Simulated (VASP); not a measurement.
# Si (Imma) in VASP: single point with r2SCAN

Aim: the single point of Si with r2SCAN.

All numbers are computed with VASP 6.6.1; they aren't measurements. Logs are shortened: lines on timing, memory, paths and dates and some standing lists are left out, and cuts for length are marked.

### 1 The cell of the first run

It takes space group Imma (No. 74, orthorhombic). Conventional cell: a = 4.743 Å, b = 4.861 Å, c = 2.659 Å, α = 90.00°, β = 90.00°, γ = 90.00°. Within 3.3 Å of Si (site symmetry mm2) lie 10 Si at 2.46 to 3.14 Å.

### 2 Single point, r2SCAN (strain +0.0250 x Voigt [1, 0, 0, 0, 0, 0])

POSCAR

```
Si
1.0
   -2.4306566121      2.3713723045      1.3292653899
    2.4306566121     -2.3713723045      1.3292653899
    2.4306566121      2.3713723045     -1.3292653899
Si
2
Direct
    0.2500000000      0.7500000000      0.5000000000
    0.5000000000      0.5000000000      0.0000000000
```

INCAR.step1

```
SYSTEM = Si
PREC     = Accurate       ! precision mode
ENCUT    = 520            ! plane-wave cutoff, eV
ISMEAR   = 0              ! smearing method
SIGMA    = 0.15           ! smearing width, eV
LREAL    = .False.        ! projectors in reciprocal space
LASPH    = .True.         ! aspherical terms in the spheres
NELM     = 60             ! most SCF steps
NBANDS   = 11             ! bands
GGA      = PE             ! functional
ALGO     = Normal         ! electronic algorithm
EDIFF    = 1E-4           ! SCF threshold, eV
LWAVE    = .True.         ! write WAVECAR
LCHARG   = .False.        ! write CHGCAR
```

INCAR.step2

```
SYSTEM = Si
PREC     = Accurate       ! precision mode
ENCUT    = 520            ! plane-wave cutoff, eV
EDIFF    = 1E-6           ! SCF threshold, eV
ISMEAR   = 0              ! smearing method
SIGMA    = 0.15           ! smearing width, eV
LREAL    = .False.        ! projectors in reciprocal space
LASPH    = .True.         ! aspherical terms in the spheres
NELM     = 60             ! most SCF steps
ALGO     = Normal         ! electronic algorithm
ISIF     = 2              ! what is computed and relaxed
LWAVE    = .False.        ! write WAVECAR
LCHARG   = .False.        ! write CHGCAR
METAGGA  = R2SCAN         ! meta-GGA
LMIXTAU  = .True.       
NBANDS   = 11             ! bands
ISTART   = 1
```

KPOINTS

```
regular mesh
0
Gamma
  20 20 20
  0 0 0
```

Potentials or basis: VASP PAW PBE potentials, release 64 (Si).

Launch:

```bash
cat potpaw_PBE.64/Si/POTCAR > POTCAR
cp INCAR.step1 INCAR
mpirun -np 1 vasp_std > vasp.out
cp INCAR.step2 INCAR
mpirun -np 1 vasp_std > vasp.out
```

OUTCAR:

```text
SYSTEM = Si
   PREC = Accurate
   ENCUT = 520
   EDIFF = 1E-6
   ISMEAR = 0
   LREAL = .False.
   LASPH = .True.
   NELM = 60
   ISIF = 2
   METAGGA = R2SCAN
   ISTART = 1

 ion  position               nearest neighbor table
   1  0.250  0.750  0.500-   2 2.46   2 2.46   2 2.52   2 2.52   2 3.10   2 3.10   2 3.14   2 3.14

   2  0.500  0.500  0.000-   1 2.46   1 2.46   1 2.52   1 2.52   1 3.10   1 3.10   1 3.14   1 3.14

  LATTYP: Found a body centered orthorhombic cell.
 ALAT       =     2.6585307798
 B/A-ratio  =     1.7839720514
 C/A-ratio  =     1.8285713527

  Lattice vectors:

 A1 = (  -2.4306566121,   2.3713723045,  -1.3292653899)
 A2 = (  -2.4306566121,  -2.3713723045,   1.3292653899)
 A3 = (   2.4306566121,   2.3713723045,   1.3292653899)

Analysis of symmetry for initial positions (statically):
=====================================================================
 Subroutine PRICEL returns:
 Original cell was already a primitive cell.

 Routine SETGRP: Setting up the symmetry group for a
 body centered orthorhombic supercell.

 Subroutine GETGRP returns: Found  8 space group operations
 (whereof  4 operations were pure point group operations)
 out of a pool of  8 trial point group operations.

The static configuration has the point symmetry C_2v.
 The point group associated with its full space group is D_2h.

Analysis of symmetry for dynamics (positions and initial velocities):
=====================================================================
 Subroutine PRICEL returns:
 Original cell was already a primitive cell.

 Routine SETGRP: Setting up the symmetry group for a
 body centered orthorhombic supercell.

 Subroutine GETGRP returns: Found  8 space group operations
 (whereof  4 operations were pure point group operations)
 out of a pool of  8 trial point group operations.

The dynamic configuration has the point symmetry C_2v.
 The point group associated with its full space group is D_2h.

 Subroutine INISYM returns: Found  8 space group operations
 (whereof  4 operations are pure point group operations),
 and found     1 'primitive' translations

----------------------------------------------------------------------------------------

                                     Primitive cell

  volume of cell :      30.6475

  direct lattice vectors                    reciprocal lattice vectors
    -2.430656612  2.371372304  1.329265390     0.000000000  0.210848376  0.376147610
     2.430656612 -2.371372304  1.329265390     0.205705733  0.000000000  0.376147610
[... 94 lines left out ...]
   TEBEG  =    0.0;   TEEND  =   0.0 temperature during run
   PSTRESS=    0.0 pullay stress
   NELECT =       8.0000    total number of electrons
   NUPDOWN=      -1.0000    fix difference up-down
   EMIN   =  10.00;   EMAX   =-10.00  energy-range for DOS
   EFERMI =   0.00;   METHOD = LEGACY
   ISMEAR =     0;   SIGMA  =   0.15  broadening in eV -4-tet -1-fermi 0-gaus
   EFERMI_NEDOS =   21; number of points for ismear=-14 and -15
   IALGO  =     38    algorithm
   IMIX   =      4    mixing-type and parameters
     AMIX     =   0.40;   BMIX     =  1.00
     AMIX_MAG =   1.60;   BMIX_MAG =  1.00
  volume/ion in A,a.u.               =      15.32       103.41
  Fermi-wavevector in a.u.,A,eV,Ry     =   1.046260  1.977146 14.893766  1.094661
  Thomas-Fermi vector in A             =   2.181091
   LORBIT       =      0    0 simple, 1 ext, 2 COOP (PROOUT), +10 PAW based schemes
   METAGGA = R2SCAN    functional components
   LHFCALC =     F    Hartree Fock is set to
   AEXX    =    0.0000 exact exchange contribution
   IVDW    =     0    specifies the selected vdW correction
   LEPSILON=     F    determine dielectric tensor
   LRPA    =     F    only Hartree local field effects (RPA)
 non-spin polarized calculation
 Gauss-broadening in eV      SIGMA  =   0.15
  energy-cutoff  :      520.00
  volume of cell :       30.65
 maximum number of plane-waves:       844
   NGX = 13   NGY = 13   NGZ = 13

 number of electron       8.0000000 magnetization

 Free energy of the ion-electron system (eV)
  ---------------------------------------------------
  ext. energy  EPLUGINS =         0.00000000
  ---------------------------------------------------
  free energy    TOTEN  =       -16.67928491 eV

  energy without entropy =      -16.67144263  energy(sigma->0) =      -16.67536377

 E-fermi :   9.0904     XC(G=0): -11.4681

 val. band max:        9.0900344324   @ k =   0.3500   0.3000   0.0000
 cond. band min:       9.0929539187   @ k =   0.2000   0.4000   0.0000
 fundamental gap:      0.0029194862
 Fermi energy:         9.0904180483

 k-point     1 :       0.0000    0.0000    0.0000
  band No.  band energies     occupation
      1      -5.3526      2.00000
      2       6.2094      2.00000
      3       6.6012      2.00000
      4       7.1227      2.00000
      5      11.0304      0.00000
      6      16.9780      0.00000
      7      17.9425      0.00000
      8      18.8591      0.00000
      9      19.0145      0.00000
     10      19.6733      0.00000
     11      20.5718      0.00000
[... 309 lines left out ...]
 k-point    24 :      -0.4000    0.0500   -0.0000
  band No.  band energies     occupation
      1      -1.6547      2.00000
      2       4.6337      2.00000
      3       6.0748      2.00000
      4       6.6716      2.00000
      5       9.6277      0.00000
      6      12.3337      0.00000
      7      14.1695      0.00000
      8      14.8674      0.00000
      9      17.1113      0.00000
     10      18.5270      0.00000
     11      21.7672      0.00000

 [... further k-points ...]

------------------------ aborting loop because EDIFF is reached ----------------------------------------

  FORCE on cell =-STRESS in cart. coord.  units (eV):
  Direction    XX          YY          ZZ          XY          YZ          ZX
  --------------------------------------------------------------------------------------
  -------------------------------------------------------------------------------------
  Total       -0.6143871      0.3702174     -0.0907005      0.0000000      0.0000000      0.0000000
  in kB      -32.1186746     19.3540704     -4.7416055      0.0000000      0.0000000      0.0000000
  external PRESSURE =      -5.8354033 kB  Pullay stress =       0.0000000 kB

 VOLUME and BASIS-vectors are now :
 -----------------------------------------------------------------------------
  energy-cutoff  :      520.00
  volume of cell :       30.65
      direct lattice vectors                 reciprocal lattice vectors
    -2.430656612  2.371372304  1.329265390     0.000000000  0.210848376  0.376147610
     2.430656612 -2.371372304  1.329265390     0.205705733  0.000000000  0.376147610
     2.430656612  2.371372304 -1.329265390     0.205705733  0.210848376  0.000000000

 POSITION                                       TOTAL-FORCE (eV/Angst)
 -----------------------------------------------------------------------------------
      2.43066     -0.00000      0.66463        -0.000000      0.000000      0.086113
      0.00000      0.00000      1.32927         0.000000     -0.000000     -0.086113
 -----------------------------------------------------------------------------------
    total drift:                                0.000000      0.000000      0.000000

  FREE ENERGIE OF THE ION-ELECTRON SYSTEM (eV)
  ---------------------------------------------------
  free  energy   TOTEN  =       -16.6792849121 eV

  energy  without entropy=      -16.6714426279  energy(sigma->0) =      -16.67536377
```

OUTCAR.step1:

```text
SYSTEM = Si
   PREC = Accurate
   ENCUT = 520
   ISMEAR = 0
   LREAL = .False.
   LASPH = .True.
[... 562 lines left out ...]
      2.43066     -0.00000      0.66463        -0.000000      0.000000      0.086130
      0.00000      0.00000      1.32927         0.000000     -0.000000     -0.086130
 -----------------------------------------------------------------------------------
    total drift:                                0.000000      0.000000      0.000000

  FREE ENERGIE OF THE ION-ELECTRON SYSTEM (eV)
  ---------------------------------------------------
  free  energy   TOTEN  =       -10.2650496410 eV

  energy  without entropy=      -10.2567488820  energy(sigma->0) =      -10.26089926
```

OSZICAR.step1:

```text
N       E                     dE             d eps       ncg     rms          rms(c)
DAV:   1     0.479268667981E+01    0.47927E+01   -0.33521E+03 25660   0.605E+02
DAV:   2    -0.987696548505E+01   -0.14670E+02   -0.14102E+02 32980   0.811E+01
DAV:   3    -0.102773149233E+02   -0.40035E+00   -0.39721E+00 33593   0.111E+01
DAV:   4    -0.102790195353E+02   -0.17046E-02   -0.17043E-02 30681   0.899E-01
DAV:   5    -0.102790275152E+02   -0.79799E-05   -0.79787E-05 32229   0.565E-02    0.405E+00
DAV:   6    -0.102706158350E+02    0.84117E-02   -0.37815E-03 29780   0.318E-01    0.234E+00
DAV:   7    -0.102650427022E+02    0.55731E-02   -0.88453E-03 28602   0.511E-01    0.219E-01
DAV:   8    -0.102650496410E+02   -0.69387E-05   -0.55096E-04 30621   0.138E-01
   1 F= -.10265050E+02 E0= -.10260899E+02  d E =-.830076E-02
```

Run time: 15 min. Hardware: 1 thread of Intel Xeon Platinum 8488C (Sapphire Rapids), shared host; peak memory 0.41 GiB.

Results:

| Property | Result |
| --- | --- |
| Free energy | -16.6793 eV |
| Pressure | -0.6 GPa |
| Largest force | 0.086 eV/Å |
| Band gap on the k mesh | zero (bands 4 and 5 overlap by 6.95 eV) |

Forces in eV/Å, atoms in the order of the input:
```
Si   0.000  0.000  0.086
Si   0.000  0.000 -0.086
```

Caveat: the cell differs from its parent crystal (strain +0.0250 x Voigt [1, 0, 0, 0, 0, 0]); the PAW data sets were made with another functional, which shifts forces and pressure a little.
